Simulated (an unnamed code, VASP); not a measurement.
# Cross-check of TlBiSe2 between VASP and the unnamed code, part 2 of 2

One calculation is typed for both programs; each brings its own data sets. How far apart do they land? The cell is taken from a series of runs on this material, whose earlier steps may have relaxed, scaled, displaced or heated it; both programs get it as it stands.

VASP 6.6.1 and the unnamed code.

So far: Starting point; the unnamed code: single point, PBE0.

## 3. VASP: single point, PBE0

Level of this step: PBE0; plane waves and PAW (Tl_d, Bi_d, Se) (VASP).

The same cell, functional, mesh and smearing now go to VASP, with its own data sets.

Lines of VASP's logs that name or quote its potential files are left out.

The run reads the wave functions of an earlier VASP run, which isn't shown here.

INCAR reads:

```
SYSTEM = TlBiSe2
PREC = Accurate
ENCUT = 400
EDIFF = 1E-06
NELM = 100
ISMEAR = -1
SIGMA = 0.02
LREAL = .FALSE.
ALGO = Normal
LHFCALC = .TRUE.
AEXX = 0.25
GGA = PE
LASPH = .TRUE.
NBANDS = 26
PRECFOCK = Fast
LORBIT = 11
LWAVE = .FALSE.
LCHARG = .FALSE.
KPAR = 8
NCORE = 2
ISIF = 2
```

POSCAR reads:

```
TlBiSe2
1.0
    2.1411642013      1.2362017280      7.5849806900
   -2.1411642013      1.2362017280      7.5849806900
    0.0000000000     -2.4724034560      7.5849806900
Tl Bi Se
1 1 2
Direct
    0.5000000000      0.5000000000      0.5000000000
    0.0000000000      0.0000000000      0.0000000000
    0.7388036300      0.7388036300      0.7388036300
    0.2611963700      0.2611963700      0.2611963700
```

KPOINTS reads:

```
Automatic mesh
0
Gamma
4 4 4
0 0 0
```

PAW data sets: Tl_d, Bi_d and Se (PBE family, release 64).

The run is started by

```sh
> mpirun -np 16 vasp_std
```

Numbers of over 12 decimals in the logs are rounded to 6 here.

What it wrote:

```text
[banner, memory and clock lines left out]
running   16 mpi-ranks, on    1 nodes
 distrk:  each k-point on    2 cores,    8 groups
 distr:  one band on    2 cores,    1 groups

 POSCAR found type information on POSCAR TlBiSe
 POSCAR found :  3 types and       4 ions
 LDA part: xc-table for (Slater+PW92), standard interpolation
 found WAVECAR, reading the header
 POSCAR, INCAR and KPOINTS ok, starting setup
 FFT: planning ... GRIDC
 FFT: planning ... GRID_SOFT
 FFT: planning ... GRID
 reading WAVECAR
 the WAVECAR file was read successfully
 initial charge from wavefunction
 entering main loop
       N       E                     dE             d eps       ncg     rms          rms(c)
DAV:   1    -0.197118019400E+02   -0.19712E+02   -0.10813E+00   698   0.735E+00    0.209E+00
DAV:   2    -0.197329264820E+02   -0.21125E-01   -0.10887E-01   854   0.156E+00    0.126E+00
DAV:   3    -0.197293373057E+02    0.35892E-02   -0.90632E-03   936   0.660E-01    0.718E-01
DAV:   4    -0.197287722997E+02    0.56501E-03   -0.28891E-03   798   0.273E-01    0.398E-01
DAV:   5    -0.197286911015E+02    0.81198E-04   -0.46971E-04   732   0.109E-01    0.233E-01
DAV:   6    -0.197286054228E+02    0.85679E-04   -0.86005E-05   724   0.622E-02    0.127E-01
DAV:   7    -0.197285815390E+02    0.23884E-04   -0.49558E-05   744   0.356E-02    0.619E-02
DAV:   8    -0.197285773785E+02    0.41604E-05   -0.96497E-06   754   0.143E-02    0.309E-02
DAV:   9    -0.197285763137E+02    0.10648E-05   -0.16515E-06   560   0.818E-03    0.158E-02
DAV:  10    -0.197285765612E+02   -0.24753E-06   -0.90628E-07   366   0.603E-03
   1 F= -.19728577E+02 E0= -.19728577E+02  d E =-.404752E-12
```

From OUTCAR (step 3):

```text
ion  position               nearest neighbor table
   1  0.500  0.500  0.500-   4 3.28   4 3.28   3 3.28   3 3.28   4 3.28   3 3.28
   2  0.000  0.000  0.000-   3 2.97   3 2.97   4 2.97   4 2.97   3 2.97   4 2.97
   3  0.739  0.739  0.739-   2 2.97   2 2.97   2 2.97   1 3.28   1 3.28   1 3.28
   4  0.261  0.261  0.261-   2 2.97   2 2.97   2 2.97   1 3.28   1 3.28   1 3.28

  LATTYP: Found a trigonal (rhomboedric) cell.
 ALAT       =     7.9777635285
 COS(alpha) =     0.8559319676

 Subroutine GETGRP returns: Found 12 space group operations
 (whereof 12 operations were pure point group operations)

The static configuration has the point symmetry D_3d.

 Found     13 irreducible k-points:

   k-points           NKPTS =     13   k-points in BZ     NKDIM =     64   number of bands    NBANDS=     26

   dimension x,y,z NGX =    54 NGY =   54 NGZ =   54
   dimension x,y,z NGXF=   108 NGYF=  108 NGZF=  108

   ENCUT  =  400.0 eV  29.40 Ry    5.42 a.u.  13.01 13.01 13.01*2*pi/ulx,y,z

   NELECT =      40.0000    total number of electrons

 k-points in reciprocal lattice and weights: Automatic mesh
   0.00000000  0.00000000  0.00000000       0.016
   0.25000000  0.00000000  0.00000000       0.094
   0.50000000  0.00000000  0.00000000       0.047
   0.25000000  0.25000000  0.00000000       0.094
   0.50000000  0.25000000 -0.00000000       0.188
  -0.25000000  0.25000000  0.00000000       0.094
   0.50000000  0.50000000  0.00000000       0.047
   0.25000000  0.25000000  0.25000000       0.031
   0.50000000  0.25000000  0.25000000       0.094
  -0.25000000  0.25000000  0.25000000       0.094
   0.50000000  0.50000000  0.25000000       0.094
  -0.25000000  0.50000000  0.25000000       0.094
   0.50000000  0.50000000  0.50000000       0.016

  exchange ACFDT corr.  =         0.00000000  see jH, gK, PRB 81, 115126

 average (electrostatic) potential at core
       1 -78.4337       2-100.6212       3 -49.3306       4 -49.3306

 E-fermi :   4.3416

 k-point     1 :       0.0000    0.0000    0.0000
  band No.  band energies     occupation
    ...
     16       1.4986      2.00000
     17       1.4986      2.00000
     18       2.1971      2.00000
     19       2.1971      2.00000
     20       3.8538      2.00000
     21       4.9875      0.00000
     22       6.5733      0.00000
     23       6.5733      0.00000
     24      10.3263      0.00000
     25      10.9166      0.00000
    ...

 k-point     2 :       0.2500    0.0000    0.0000
  band No.  band energies     occupation
    ...
     16       0.6907      2.00000
     17       1.2549      2.00000
     18       2.0277      2.00000
     19       2.3021      2.00000
     20       2.8217      2.00000
     21       6.7278      0.00000
     22       6.9570      0.00000
     23       7.5626      0.00000
     24       9.3492      0.00000
     25       9.9326      0.00000
    ...

 k-point     3 :       0.5000    0.0000    0.0000
  band No.  band energies     occupation
    ...
     16       0.1508      2.00000
     17       0.7749      2.00000
     18       1.3386      2.00000
     19       1.5450      2.00000
     20       1.7782      2.00000
     21       7.3494      0.00000
     22       7.9508      0.00000
     23       8.1543      0.00000
     24       9.2073      0.00000
     25       9.7002      0.00000
    ...

  Total       -0.3791749     -0.3791749     -0.3410122      0.0000000     -0.0000000      0.0000000
  in kB       -5.0431875     -5.0431875     -4.5356072      0.0000000     -0.0000000      0.0000000
  external PRESSURE =      -4.8739941 kB  Pullay stress =       0.0000000 kB

  energy-cutoff  :      400.00
  volume of cell :      120.46
      direct lattice vectors                 reciprocal lattice vectors
     2.141164201  1.236201728  7.584980690     0.233517822  0.134821577  0.043946497
    -2.141164201  1.236201728  7.584980690    -0.233517822  0.134821577  0.043946497
     0.000000000 -2.472403456  7.584980690     0.000000000 -0.269643154  0.043946497

 POSITION                                       TOTAL-FORCE (eV/Angst)
 -----------------------------------------------------------------------------------
      0.00000      0.00000     11.37747        -0.000000      0.000000     -0.000000
      0.00000      0.00000      0.00000         0.000000      0.000000     -0.000000
      0.00000      0.00000     16.81143         0.000000      0.000000     -0.098715
      0.00000      0.00000      5.94351         0.000000     -0.000000      0.098715
 -----------------------------------------------------------------------------------
    total drift:                                0.000002     -0.000001      0.000005

  FREE ENERGIE OF THE ION-ELECTRON SYSTEM (eV)
  ---------------------------------------------------
  free  energy   TOTEN  =       -19.7285765612 eV

  energy  without entropy=      -19.7285765612  energy(sigma->0) =      -19.72857656

 total charge
# of ion       s       p       d       tot
------------------------------------------
    1        1.306   0.175   9.685  11.166
    2        1.690   0.960   9.968  12.618
    3        1.479   2.360   0.017   3.856
    4        1.479   2.360   0.017   3.856
--------------------------------------------------
tot          5.955   5.856  19.685  31.497

[... 3 further parts left out ...]
```

The run ends at a pressure of -0.49 GPa, with forces up to 0.099 eV/Å.

## 4. Side by side

Known differences besides the potentials themselves: exact exchange at q = 0 is treated differently, which shows on coarse meshes; VASP keeps PBE cores, the unnamed code makes them for the functional; the data sets hold 60 valence electrons in the unnamed code (on its PAW soft_1 files) and 40 in VASP; the cutoff is 420 eV in the unnamed code and 400 eV in VASP; VASP takes a coarser grid for exact exchange (PRECFOCK = Fast). Total energies have different zeros and are not compared.

Both answers:

```
              quantity  unnamed  VASP  difference
gap on the k mesh (eV)   1.100  1.134      -0.033
```

A gap on the mesh is an upper bound, since the band edges may lie between its points; neither run holds spin-orbit coupling, which can move the band edges of a compound of Bi.

## 5. Summary of results

```
difference in gap on the k mesh (single point, PBE0) : -0.033 eV
```

What this shows: The difference in gap on the k mesh is -0.033 eV (single point, PBE0), within the 0.08 eV picked in this series as the mark of a large difference. The data sets hold unlike numbers of valence electrons (60 in the unnamed code and 40 in VASP), so part of the differences may come from the potentials. How closely two codes agree says nothing of how well the functional describes the real material.

[Lines on the potential files, build, host, timing and source positions are cut from VASP's logs without a mark.]

[Logs are printed without paths, hosts, clocks, repeated set-up lines and the standing remarks that a program may print on its own settings, such as how far it seeks lower states.]

[Hosts, paths, dates, database ids (printed as entryN), source tags and the programs' standing remarks are cut or masked in the printed files.]

[VASP runs that did not converge can be left out without a line of their own.]
